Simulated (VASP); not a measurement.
# ZrRh3 (Pm-3m) in VASP: notebook, part 2 of 2

VASP 6.6.1. Earlier steps stand in the parts before.

### Step 3. Single point, PBEsol

This run uses another cell than the first one, of 14.84 Å³/atom, 1.032 times its volume.

Contents of INCAR:

```
SYSTEM = ZrRh3
  PREC = Accurate
  ENCUT = 520
  EDIFF = 1E-6
  ISMEAR = 1
  SIGMA = 0.1
  LREAL = .False.
  LASPH = .True.
  NELM = 100
  ALGO = Normal
  ISIF = 2
  LWAVE = .False.
  LCHARG = .True.
  GGA = PS
  LELF = .True.
  LVHAR = .True.
  NBANDS = 36
```

Contents of KPOINTS:

```
Automatic mesh
0
Gamma
  6 6 6
  0 0 0
```

Contents of POSCAR:

```
ZrRh3
1.0
    3.9006435012      0.0000000000      0.0000000000
    0.0000000000      3.9006435012      0.0000000000
    0.0000000000      0.0000000000      3.9006435012
Zr Rh
1 3
Direct
    0.0000000000      0.0000000000      0.0000000000
    0.0000000000      0.5000000000      0.5000000000
    0.5000000000      0.0000000000      0.5000000000
    0.5000000000      0.5000000000      0.0000000000
```

Potentials or basis: VASP PAW PBE potentials, release 64 (Zr_sv, Rh_pv).

Command:

```console
> cat potpaw_PBE.64/Zr_sv/POTCAR potpaw_PBE.64/Rh_pv/POTCAR > POTCAR
> mpirun -np 1 vasp_std > vasp.out
```

OUTCAR:

```text
SYSTEM = ZrRh3
   PREC = Accurate
   ENCUT = 520
   EDIFF = 1E-6
   ISMEAR = 1
   LREAL = .False.
   LASPH = .True.
   NELM = 100
   ISIF = 2
   GGA = PS

 ion  position               nearest neighbor table
   1  0.000  0.000  0.000-   2 2.76   3 2.76   4 2.76   2 2.76   3 2.76   2 2.76   4 2.76   2 2.76
                             3 2.76   4 2.76   3 2.76   4 2.76
   2  0.000  0.500  0.500-   1 2.76   3 2.76   4 2.76   1 2.76   4 2.76   1 2.76   3 2.76   1 2.76
                             3 2.76   4 2.76   4 2.76   3 2.76
   3  0.500  0.000  0.500-   1 2.76   2 2.76   4 2.76   1 2.76   4 2.76   2 2.76   4 2.76   4 2.76
                             1 2.76   2 2.76   1 2.76   2 2.76
   4  0.500  0.500  0.000-   1 2.76   2 2.76   3 2.76   2 2.76   3 2.76   1 2.76   3 2.76   3 2.76
                             1 2.76   2 2.76   2 2.76   1 2.76

  LATTYP: Found a simple cubic cell.
 ALAT       =     3.9006435012

  Lattice vectors:

 A1 = (   3.9006435012,   0.0000000000,   0.0000000000)
 A2 = (   0.0000000000,   3.9006435012,   0.0000000000)
 A3 = (   0.0000000000,   0.0000000000,   3.9006435012)

Analysis of symmetry for initial positions (statically):
=====================================================================
 Subroutine PRICEL returns:
 Original cell was already a primitive cell.
[... 174 lines left out ...]
 fundamental gap:      0.0192185684
 Fermi energy:        11.4824567218

 k-point     1 :       0.0000    0.0000    0.0000
  band No.  band energies     occupation
      1     -36.7773      2.00000
      2     -34.8553      2.00000
      3     -34.8553      2.00000
      4     -34.8553      2.00000
      5     -34.6364      2.00000
      6     -34.6364      2.00000
[... 769 lines left out ...]
     35      14.8079      0.00000
     36      16.1299      0.00000

------------------------ aborting loop because EDIFF is reached ----------------------------------------

  FORCE on cell =-STRESS in cart. coord.  units (eV):
  Direction    XX          YY          ZZ          XY          YZ          ZX
  --------------------------------------------------------------------------------------
  -------------------------------------------------------------------------------------
  Total        0.2557346      0.2557346      0.2557346      0.0000000      0.0000000      0.0000000
  in kB        6.9038504      6.9038504      6.9038504      0.0000000      0.0000000      0.0000000
  external PRESSURE =       6.9038504 kB  Pullay stress =       0.0000000 kB

 VOLUME and BASIS-vectors are now :
 -----------------------------------------------------------------------------
  energy-cutoff  :      520.00
  volume of cell :       59.35
      direct lattice vectors                 reciprocal lattice vectors
     3.900643501  0.000000000  0.000000000     0.256367956  0.000000000  0.000000000
     0.000000000  3.900643501  0.000000000     0.000000000  0.256367956  0.000000000
     0.000000000  0.000000000  3.900643501     0.000000000  0.000000000  0.256367956

 POSITION                                       TOTAL-FORCE (eV/Angst)
 -----------------------------------------------------------------------------------
      0.00000      0.00000      0.00000         0.000000      0.000000      0.000000
      0.00000      1.95032      1.95032         0.000000      0.000000      0.000000
      1.95032      0.00000      1.95032         0.000000      0.000000      0.000000
      1.95032      1.95032      0.00000         0.000000      0.000000      0.000000
 -----------------------------------------------------------------------------------
    total drift:                                0.000000      0.000000     -0.000000

  FREE ENERGIE OF THE ION-ELECTRON SYSTEM (eV)
  ---------------------------------------------------
  free  energy   TOTEN  =       -36.2720642523 eV

  energy  without entropy=      -36.2725424993  energy(sigma->0) =      -36.27222367
```

OSZICAR:

```text
N       E                     dE             d eps       ncg     rms          rms(c)
DAV:   1     0.725814390968E+03    0.72581E+03   -0.34669E+04  1440   0.178E+03
DAV:   2    -0.832651057977E+01   -0.73414E+03   -0.71854E+03  1504   0.560E+02
DAV:   3    -0.374182807866E+02   -0.29092E+02   -0.28216E+02  1968   0.111E+02
DAV:   4    -0.383828823003E+02   -0.96460E+00   -0.95760E+00  1924   0.150E+01
DAV:   5    -0.383993992627E+02   -0.16517E-01   -0.16515E-01  1748   0.206E+00    0.252E+01
DAV:   6    -0.367502781646E+02    0.16491E+01   -0.81703E+00  1500   0.197E+01    0.875E+00
DAV:   7    -0.364508038758E+02    0.29947E+00   -0.26323E+00  1788   0.111E+01    0.560E+00
DAV:   8    -0.362726923726E+02    0.17811E+00   -0.79545E-01  1640   0.557E+00    0.125E+00
DAV:   9    -0.362732404554E+02   -0.54808E-03   -0.25651E-02  1772   0.121E+00    0.290E-01
DAV:  10    -0.362720601485E+02    0.11803E-02   -0.43661E-03  1772   0.365E-01    0.363E-02
DAV:  11    -0.362720769814E+02   -0.16833E-04   -0.14766E-04  1704   0.735E-02    0.220E-02
DAV:  12    -0.362720665992E+02    0.10382E-04   -0.33762E-05  1756   0.418E-02    0.204E-02
DAV:  13    -0.362720645192E+02    0.20800E-05   -0.65790E-06  1524   0.172E-02    0.181E-03
DAV:  14    -0.362720642523E+02    0.26694E-06   -0.25704E-07   844   0.308E-03
   1 F= -.36272064E+02 E0= -.36272224E+02  d E =0.478247E-03
```

Run time: 63 s. Hardware: 1 thread of AMD EPYC 7R43 (Zen 3), shared host; peak memory 0.14 GiB.

Results:

| Item | Value |
| --- | --- |
| Free energy | -36.2721 eV |
| Pressure | 0.7 GPa |

Levels at points of the mesh, in eV from the Fermi level:
```
           k point  band 25  band 26  band 27  band 28  band 29  band 30  band 31  band 32
(0.00, 0.00, 0.00)    -0.30     0.61     1.10     1.10     1.10     3.82     3.82     3.82
(0.50, 0.00, 0.00)    -1.19    -1.16    -1.16    -1.09    -0.04     1.10     1.62     1.62
(0.50, 0.50, 0.00)    -1.68    -1.49    -1.49    -1.45    -0.98    -0.79     2.32     2.32
(0.50, 0.50, 0.50)    -1.76     0.69     0.69     0.69     0.76     1.70     1.70     1.70
```

Caveat: the PAW data sets were made with another functional, which shifts forces and pressure a little.

### Step 4. Single point, PBEsol

This run uses another cell than the first one, of 15.29 Å³/atom, 1.063 times its volume.

Contents of INCAR:

```
PREC     = Accurate       # precision mode
ENCUT    = 520            # plane-wave cutoff, eV
EDIFF    = 1E-6           # SCF threshold, eV
ISMEAR   = 1              # smearing method
SIGMA    = 0.1            # smearing width, eV
LREAL    = False          # projectors in reciprocal space
LASPH    = True           # aspherical terms in the spheres
NELM     = 80             # most SCF steps
ALGO     = Normal         # electronic algorithm
ISIF     = 2              # what is computed and relaxed
LWAVE    = False          # write WAVECAR
LCHARG   = True           # write CHGCAR
GGA      = PS             # functional
LELF     = True           # ELF
LVHAR    = True         
NBANDS   = 36             # bands
```

Contents of KPOINTS:

```
regular mesh
0
Gamma
  6 6 6
```

Contents of POSCAR:

```
ZrRh3
1.0
    3.9400466075      0.0000000000      0.0000000000
    0.0000000000      3.9400466075      0.0000000000
    0.0000000000      0.0000000000      3.9400466075
Zr Rh
1 3
Direct
    0.0000000000      0.0000000000      0.0000000000
    0.0000000000      0.5000000000      0.5000000000
    0.5000000000      0.0000000000      0.5000000000
    0.5000000000      0.5000000000      0.0000000000
```

Command:

```console
> cat potpaw_PBE.64/Zr_sv/POTCAR potpaw_PBE.64/Rh_pv/POTCAR > POTCAR
> mpirun -np 1 vasp_std > vasp.out
```

Wall time 53 s (1 thread of AMD EPYC 7R43 (Zen 3), shared host); peak memory 0.15 GiB.

The run converged. Its results:

* Free energy: -36.2416 eV
* Pressure: -6.1 GPa

Levels at points of the mesh, in eV from the Fermi level:
| k point | band 25 | band 26 | band 27 | band 28 | band 29 | band 30 | band 31 | band 32 |
| --- | --- | --- | --- | --- | --- | --- | --- | --- |
| (0.00, 0.00, 0.00) | -0.29 | 0.57 | 1.04 | 1.04 | 1.04 | 3.71 | 3.71 | 3.71 |
| (0.50, 0.00, 0.00) | -1.14 | -1.11 | -1.11 | -1.04 | -0.04 | 1.04 | 1.58 | 1.58 |
| (0.50, 0.50, 0.00) | -1.60 | -1.43 | -1.43 | -1.38 | -0.94 | -0.76 | 2.26 | 2.26 |
| (0.50, 0.50, 0.50) | -1.68 | 0.64 | 0.64 | 0.64 | 0.79 | 1.62 | 1.62 | 1.62 |

Caveat: the PAW data sets were made with another functional, which shifts forces and pressure a little.

### Step 5. Single point, PBEsol

This run uses another cell than the first one, of 15.75 Å³/atom, 1.095 times its volume.

Contents of INCAR:

```
SYSTEM = ZrRh3
  PREC = Accurate
  ENCUT = 520
  EDIFF = 1E-6
  ISMEAR = 1
  SIGMA = 0.1
  LREAL = .False.
  LASPH = .True.
  NELM = 80
  ALGO = Normal
  ISIF = 2
  LWAVE = .False.
  LCHARG = .True.
  GGA = PS
  LELF = .True.
  LVHAR = .True.
  NBANDS = 36
```

Contents of KPOINTS:

```
regular mesh
0
Gamma
  6 6 6
  0 0 0
```

Contents of POSCAR:

```
ZrRh3
1.0
    3.9786769788      0.0000000000      0.0000000000
    0.0000000000      3.9786769788      0.0000000000
    0.0000000000      0.0000000000      3.9786769788
Zr Rh
1 3
Direct
    0.0000000000      0.0000000000      0.0000000000
    0.0000000000      0.5000000000      0.5000000000
    0.5000000000      0.0000000000      0.5000000000
    0.5000000000      0.5000000000      0.0000000000
```

Command:

```console
> cat potpaw_PBE.64/Zr_sv/POTCAR potpaw_PBE.64/Rh_pv/POTCAR > POTCAR
> mpirun -np 1 vasp_std > vasp.out
```

Run time: 57 s. Hardware: 1 thread of AMD EPYC 7R43 (Zen 3), shared host; peak memory 0.15 GiB.

Results (log left out):

```
Free energy : -36.1406 eV
Pressure    : -11.8 GPa
```

Levels at points of the mesh, in eV from the Fermi level:
| k point | band 26 | band 27 | band 28 | band 29 | band 30 | band 31 |
| --- | --- | --- | --- | --- | --- | --- |
| (0.00, 0.00, 0.00) | 0.53 | 0.98 | 0.98 | 0.98 | 3.58 | 3.58 |
| (0.50, 0.00, 0.00) | -1.07 | -1.07 | -1.00 | -0.05 | 0.98 | 1.55 |
| (0.50, 0.50, 0.00) | -1.37 | -1.37 | -1.32 | -0.91 | -0.73 | 2.20 |
| (0.50, 0.50, 0.50) | 0.60 | 0.60 | 0.60 | 0.81 | 1.55 | 1.55 |

Caveat: the PAW data sets were made with another functional, which shifts forces and pressure a little.

### Step 6. Single point, PBEsol

This run uses another cell than the first one, of 16.20 Å³/atom, 1.126 times its volume.

Contents of INCAR:

```
SYSTEM = ZrRh3
PREC = Accurate
ENCUT = 520
EDIFF = 1E-7
ISMEAR = 1
SIGMA = 0.1
LREAL = .FALSE.
LASPH = .TRUE.
NELM = 60
ALGO = Normal
ISIF = 2
LWAVE = .FALSE.
LCHARG = .TRUE.
GGA = PS
LELF = .TRUE.
LVHAR = .TRUE.
NBANDS = 36
```

Contents of KPOINTS:

```
regular mesh
0
G
  6 6 6
  0 0 0
```

Contents of POSCAR:

```
ZrRh3
1.0
    4.0165714212      0.0000000000      0.0000000000
    0.0000000000      4.0165714212      0.0000000000
    0.0000000000      0.0000000000      4.0165714212
Zr Rh
1 3
Direct
    0.0000000000      0.0000000000      0.0000000000
    0.0000000000      0.5000000000      0.5000000000
    0.5000000000      0.0000000000      0.5000000000
    0.5000000000      0.5000000000      0.0000000000
```

Potentials or basis: VASP PAW PBE potentials, release 64 (Zr_sv, Rh_pv).

Command:

```console
> cat potpaw_PBE.64/Zr_sv/POTCAR potpaw_PBE.64/Rh_pv/POTCAR > POTCAR
> mpirun -np 1 vasp_std > vasp.out
```

It took 65 s on 1 thread of AMD EPYC 7R43 (Zen 3), shared host; peak memory 0.15 GiB.

Results (log left out):

| Property | Result |
| --- | --- |
| Free energy | -35.9803 eV |
| Pressure | -16.6 GPa |

Levels at points of the mesh, in eV from the Fermi level:
```tsv
k point	band 26	band 27	band 28	band 29	band 30	band 31
(0.00, 0.00, 0.00)	0.50	0.92	0.92	0.92	3.45	3.45
(0.50, 0.00, 0.00)	-1.04	-1.04	-0.96	-0.06	0.92	1.51
(0.50, 0.50, 0.00)	-1.31	-1.31	-1.26	-0.87	-0.70	2.14
(0.50, 0.50, 0.50)	0.57	0.57	0.57	0.84	1.49	1.49
```

Caveat: the PAW data sets were made with another functional, which shifts forces and pressure a little.

### Step 7. Overview

```tsv
cell	gap on the mesh (eV)	pressure (GPa)
a = 3.860 Å, 4 atoms	none	8.8
a = 3.901 Å, 4 atoms	none	0.7
a = 3.940 Å, 4 atoms	none	-6.1
a = 3.979 Å, 4 atoms	none	-11.8
a = 4.017 Å, 4 atoms	none	-16.6
```

Alike in all rows: task single point; level PBEsol; potentials or basis VASP PAW PBE potentials, release 64 (Zr_sv, Rh_pv); no spin polarisation; k mesh 6 × 6 × 6; cutoff (eV) 520; smearing methfessel-paxton 0.1 eV.

Caveats: the PAW data sets were made with another functional, which shifts forces and pressure a little.

Absolute energies hang on the potentials; compare differences alone.
